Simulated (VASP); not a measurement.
# SrSi (Cmcm) in VASP: a series of runs, part 2 of 2

VASP 6.6.1. The steps go on from the part before.

## 3. Single point, PBEsol

INCAR

```
ALGO = Normal ; EDIFF = 1E-6
ENCUT = 500 ; GGA = PS
GGA_COMPAT = False ; ISIF = 2
ISMEAR = -1 ; LASPH = True
LCHARG = False ; LREAL = False
LWAVE = False ; NBANDS = 22
NELM = 120 ; PREC = Accurate
SIGMA = 0.01
```

KPOINTS

```
k-points
0
Gamma
  3 3 3
```

POSCAR

```
SrSi
1.0
    2.4150000000     -5.6650000000      0.0000000000
    2.4150000000      5.6650000000      0.0000000000
    0.0000000000      0.0000000000      4.0400000000
Sr Si
2 2
Direct
    0.6400000000      0.3600000000      0.7500000000
    0.3600000000      0.6400000000      0.2500000000
    0.9340000000      0.0660000000      0.7500000000
    0.0660000000      0.9340000000      0.2500000000
```

Potentials or basis: VASP PAW PBE potentials, release 64 (Sr_sv, Si).

The run is started by

```console
cat potpaw_PBE.64/Sr_sv/POTCAR potpaw_PBE.64/Si/POTCAR > POTCAR
mpirun -np 1 vasp_std > vasp.out
```

OUTCAR:

```text
EDIFF = 1E-6
   ENCUT = 500
   GGA = PS
   ISIF = 2
   ISMEAR = -1
   LASPH = True
   LREAL = False
   NELM = 120
   PREC = Accurate

 ion  position               nearest neighbor table
   1  0.640  0.360  0.750-   4 3.26   4 3.26   4 3.26   4 3.26   3 3.33   3 3.36   3 3.36   2 3.76
                             2 3.76   2 4.02   2 4.02   2 4.02   2 4.02
   2  0.360  0.640  0.250-   3 3.26   3 3.26   3 3.26   3 3.26   4 3.33   4 3.36   4 3.36   1 3.76
                             1 3.76   1 4.02   1 4.02   1 4.02   1 4.02
   3  0.934  0.066  0.750-   4 2.51   4 2.51   2 3.26   2 3.26   2 3.26   2 3.26   1 3.33   1 3.36
                             1 3.36
   4  0.066  0.934  0.250-   3 2.51   3 2.51   1 3.26   1 3.26   1 3.26   1 3.26   2 3.33   2 3.36
                             2 3.36

  LATTYP: Found a base centered orthorhombic cell.
 ALAT       =     4.8300000000
 B/A-ratio  =     2.3457556936
 C/A-ratio  =     0.8364389234

  Lattice vectors:

 A1 = (   2.4150000000,  -5.6650000000,   0.0000000000)
 A2 = (   2.4150000000,   5.6650000000,   0.0000000000)
 A3 = (   0.0000000000,   0.0000000000,   4.0400000000)

[... 162 lines left out ...]

 E-fermi :   3.7903     XC(G=0):  -9.1742

 val. band max:        3.7577318590   @ k =  -0.3333   0.3333   0.0000
 cond. band min:       3.8227286376   @ k =   0.0000   0.0000   0.3333
 fundamental gap:      0.0649967786
 Fermi energy:         3.7902755420

 k-point     1 :       0.0000    0.0000    0.0000
  band No.  band energies     occupation
      1     -31.3653      2.00000
      2     -31.3156      2.00000
      3     -13.6752      2.00000
      4     -13.4676      2.00000
      5     -13.3993      2.00000
      6     -13.3744      2.00000
[... 189 lines left out ...]
     21       7.7947      0.00000
     22       8.7482      0.00000

------------------------ aborting loop because EDIFF is reached ----------------------------------------

  FORCE on cell =-STRESS in cart. coord.  units (eV):
  Direction    XX          YY          ZZ          XY          YZ          ZX
  --------------------------------------------------------------------------------------
  -------------------------------------------------------------------------------------
  Total       -1.0991007     -2.0405682      0.0412850      0.0000000      0.0000000      0.0000000
  in kB      -15.9301431    -29.5755813      0.5983770      0.0000000      0.0000000      0.0000000
  external PRESSURE =     -14.9691158 kB  Pullay stress =       0.0000000 kB

 VOLUME and BASIS-vectors are now :
 -----------------------------------------------------------------------------
  energy-cutoff  :      500.00
  volume of cell :      110.54
      direct lattice vectors                 reciprocal lattice vectors
     2.415000000 -5.665000000  0.000000000     0.207039337 -0.088261253  0.000000000
     2.415000000  5.665000000  0.000000000     0.207039337  0.088261253  0.000000000
     0.000000000  0.000000000  4.040000000     0.000000000  0.000000000  0.247524752

 POSITION                                       TOTAL-FORCE (eV/Angst)
 -----------------------------------------------------------------------------------
      2.41500     -1.58620      3.03000         0.000000      0.252182     -0.000000
      2.41500      1.58620      1.01000         0.000000     -0.252182     -0.000000
      2.41500     -4.91722      3.03000         0.000000     -0.439946      0.000000
      2.41500      4.91722      1.01000         0.000000      0.439946     -0.000000
 -----------------------------------------------------------------------------------
    total drift:                                0.000000      0.000000     -0.000000

  FREE ENERGIE OF THE ION-ELECTRON SYSTEM (eV)
  ---------------------------------------------------
  free  energy   TOTEN  =       -17.1063125641 eV

  energy  without entropy=      -17.1058363160  energy(sigma->0) =      -17.10607444
```

Run time: 53 s. Hardware: 1 thread of Intel Xeon 8259CL, shared host; peak memory 0.21 GiB.

Results:

| Item | Value |
| --- | --- |
| Free energy | -17.1063 eV |
| Pressure | -1.5 GPa |
| Largest force | 0.440 eV/Å |
| Band gap on the k mesh | 0.07 eV (least direct gap 0.41 eV) |

Forces on the atoms (eV/Å):
```
Sr   0.000  0.252  0.000
Sr   0.000 -0.252  0.000
Si   0.000 -0.440  0.000
Si   0.000  0.440  0.000
```

Levels at points of the mesh, in eV from the valence-band top:
```
           k point  band 12  band 13  band 14  band 15  band 16  band 17
(0.00, 0.00, 0.00)    -1.74    -1.26    -0.04     1.37     1.37     2.90
```

Caveat: the k points lie up to 0.52 Å⁻¹ apart; the PAW data sets were made with another functional, which shifts forces and pressure a little.

## 4. Single point, LDA

INCAR

```
PREC     = Accurate       # precision mode
ENCUT    = 500            # plane-wave cutoff, eV
EDIFF    = 1E-6           # SCF threshold, eV
ISMEAR   = -1             # smearing method
SIGMA    = 0.01           # smearing width, eV
LREAL    = False          # projectors in reciprocal space
LASPH    = True           # aspherical terms in the spheres
NELM     = 120            # most SCF steps
ALGO     = Normal         # electronic algorithm
ISIF     = 2              # what is computed and relaxed
LWAVE    = False          # write WAVECAR
LCHARG   = False          # write CHGCAR
NBANDS   = 22             # bands
GGA_COMPAT= False
```

KPOINTS

```
Automatic mesh
0
Gamma
  3 3 3
```

POSCAR is that of step 3.

Potentials or basis: VASP PAW LDA potentials, release 64 (Sr_sv, Si).

The run is started by

```console
cat potpaw_LDA.64/Sr_sv/POTCAR potpaw_LDA.64/Si/POTCAR > POTCAR
mpirun -np 1 vasp_std > vasp.out
```

OUTCAR:

```text
PREC = Accurate
   ENCUT = 500
   EDIFF = 1E-6
   ISMEAR = -1
   LREAL = False
   LASPH = True
   NELM = 120
   ISIF = 2

 ion  position               nearest neighbor table
   1  0.640  0.360  0.750-   4 3.26   4 3.26   4 3.26   4 3.26   3 3.33   3 3.36   3 3.36   2 3.76
                             2 3.76   2 4.02   2 4.02   2 4.02   2 4.02
   2  0.360  0.640  0.250-   3 3.26   3 3.26   3 3.26   3 3.26   4 3.33   4 3.36   4 3.36   1 3.76
                             1 3.76   1 4.02   1 4.02   1 4.02   1 4.02
   3  0.934  0.066  0.750-   4 2.51   4 2.51   2 3.26   2 3.26   2 3.26   2 3.26   1 3.33   1 3.36
                             1 3.36
   4  0.066  0.934  0.250-   3 2.51   3 2.51   1 3.26   1 3.26   1 3.26   1 3.26   2 3.33   2 3.36
                             2 3.36

[... 387 lines left out ...]
  Total       -2.1026613     -3.0243542     -0.9974999      0.0000000      0.0000000      0.0000000
  in kB      -30.4755462    -43.8343753    -14.4575613      0.0000000      0.0000000      0.0000000
  external PRESSURE =     -29.5891609 kB  Pullay stress =       0.0000000 kB

 VOLUME and BASIS-vectors are now :
 -----------------------------------------------------------------------------
  energy-cutoff  :      500.00
  volume of cell :      110.54
      direct lattice vectors                 reciprocal lattice vectors
     2.415000000 -5.665000000  0.000000000     0.207039337 -0.088261253  0.000000000
     2.415000000  5.665000000  0.000000000     0.207039337  0.088261253  0.000000000
     0.000000000  0.000000000  4.040000000     0.000000000  0.000000000  0.247524752

 POSITION                                       TOTAL-FORCE (eV/Angst)
 -----------------------------------------------------------------------------------
      2.41500     -1.58620      3.03000         0.000000      0.281122     -0.000000
      2.41500      1.58620      1.01000         0.000000     -0.281122      0.000000
      2.41500     -4.91722      3.03000         0.000000     -0.453580      0.000000
      2.41500      4.91722      1.01000         0.000000      0.453580     -0.000000
 -----------------------------------------------------------------------------------
    total drift:                                0.000000      0.000000     -0.000000

  FREE ENERGIE OF THE ION-ELECTRON SYSTEM (eV)
  ---------------------------------------------------
  free  energy   TOTEN  =       -17.7414783416 eV

  energy  without entropy=      -17.7410649665  energy(sigma->0) =      -17.74127165
```

It took 40 s on 1 thread of Intel Xeon 8259CL, shared host; peak memory 0.17 GiB.

What came out:

```yaml
Free_energy: -17.7415 eV
Pressure: -3.0 GPa
Largest_force: 0.454 eV/Å
Band_gap_on_the_k_mesh: 0.07 eV (least direct gap 0.40 eV)
```

Forces on the atoms (eV/Å):
```
Sr   0.000  0.281  0.000
Sr   0.000 -0.281  0.000
Si   0.000 -0.454  0.000
Si   0.000  0.454  0.000
```

Caveat: the k points lie up to 0.52 Å⁻¹ apart. A k mesh can miss the band edges.

## 5. The runs side by side

```tsv
level	potentials or basis	gap on the mesh (eV)	pressure (GPa)	largest force (eV/Å)
BLYP	VASP PAW PBE potentials, release 64 (Sr_sv, Si)	0.09	2.2	0.24
PBEsol	VASP PAW PBE potentials, release 64 (Sr_sv, Si)	0.07	-1.5	0.44
LDA	VASP PAW LDA potentials, release 64 (Sr_sv, Si)	0.07	-3.0	0.45
```

Alike in all rows: task single point; no spin polarisation; cell as given; k mesh 3 × 3 × 3; cutoff (eV) 500; smearing fermi-dirac 0.01 eV.

Caveats: all runs use coarse meshes; the PAW data sets were made with another functional, which shifts forces and pressure a little (at least some runs).

Total energies depend on the potentials used, so only differences within one code and one set of settings carry meaning.
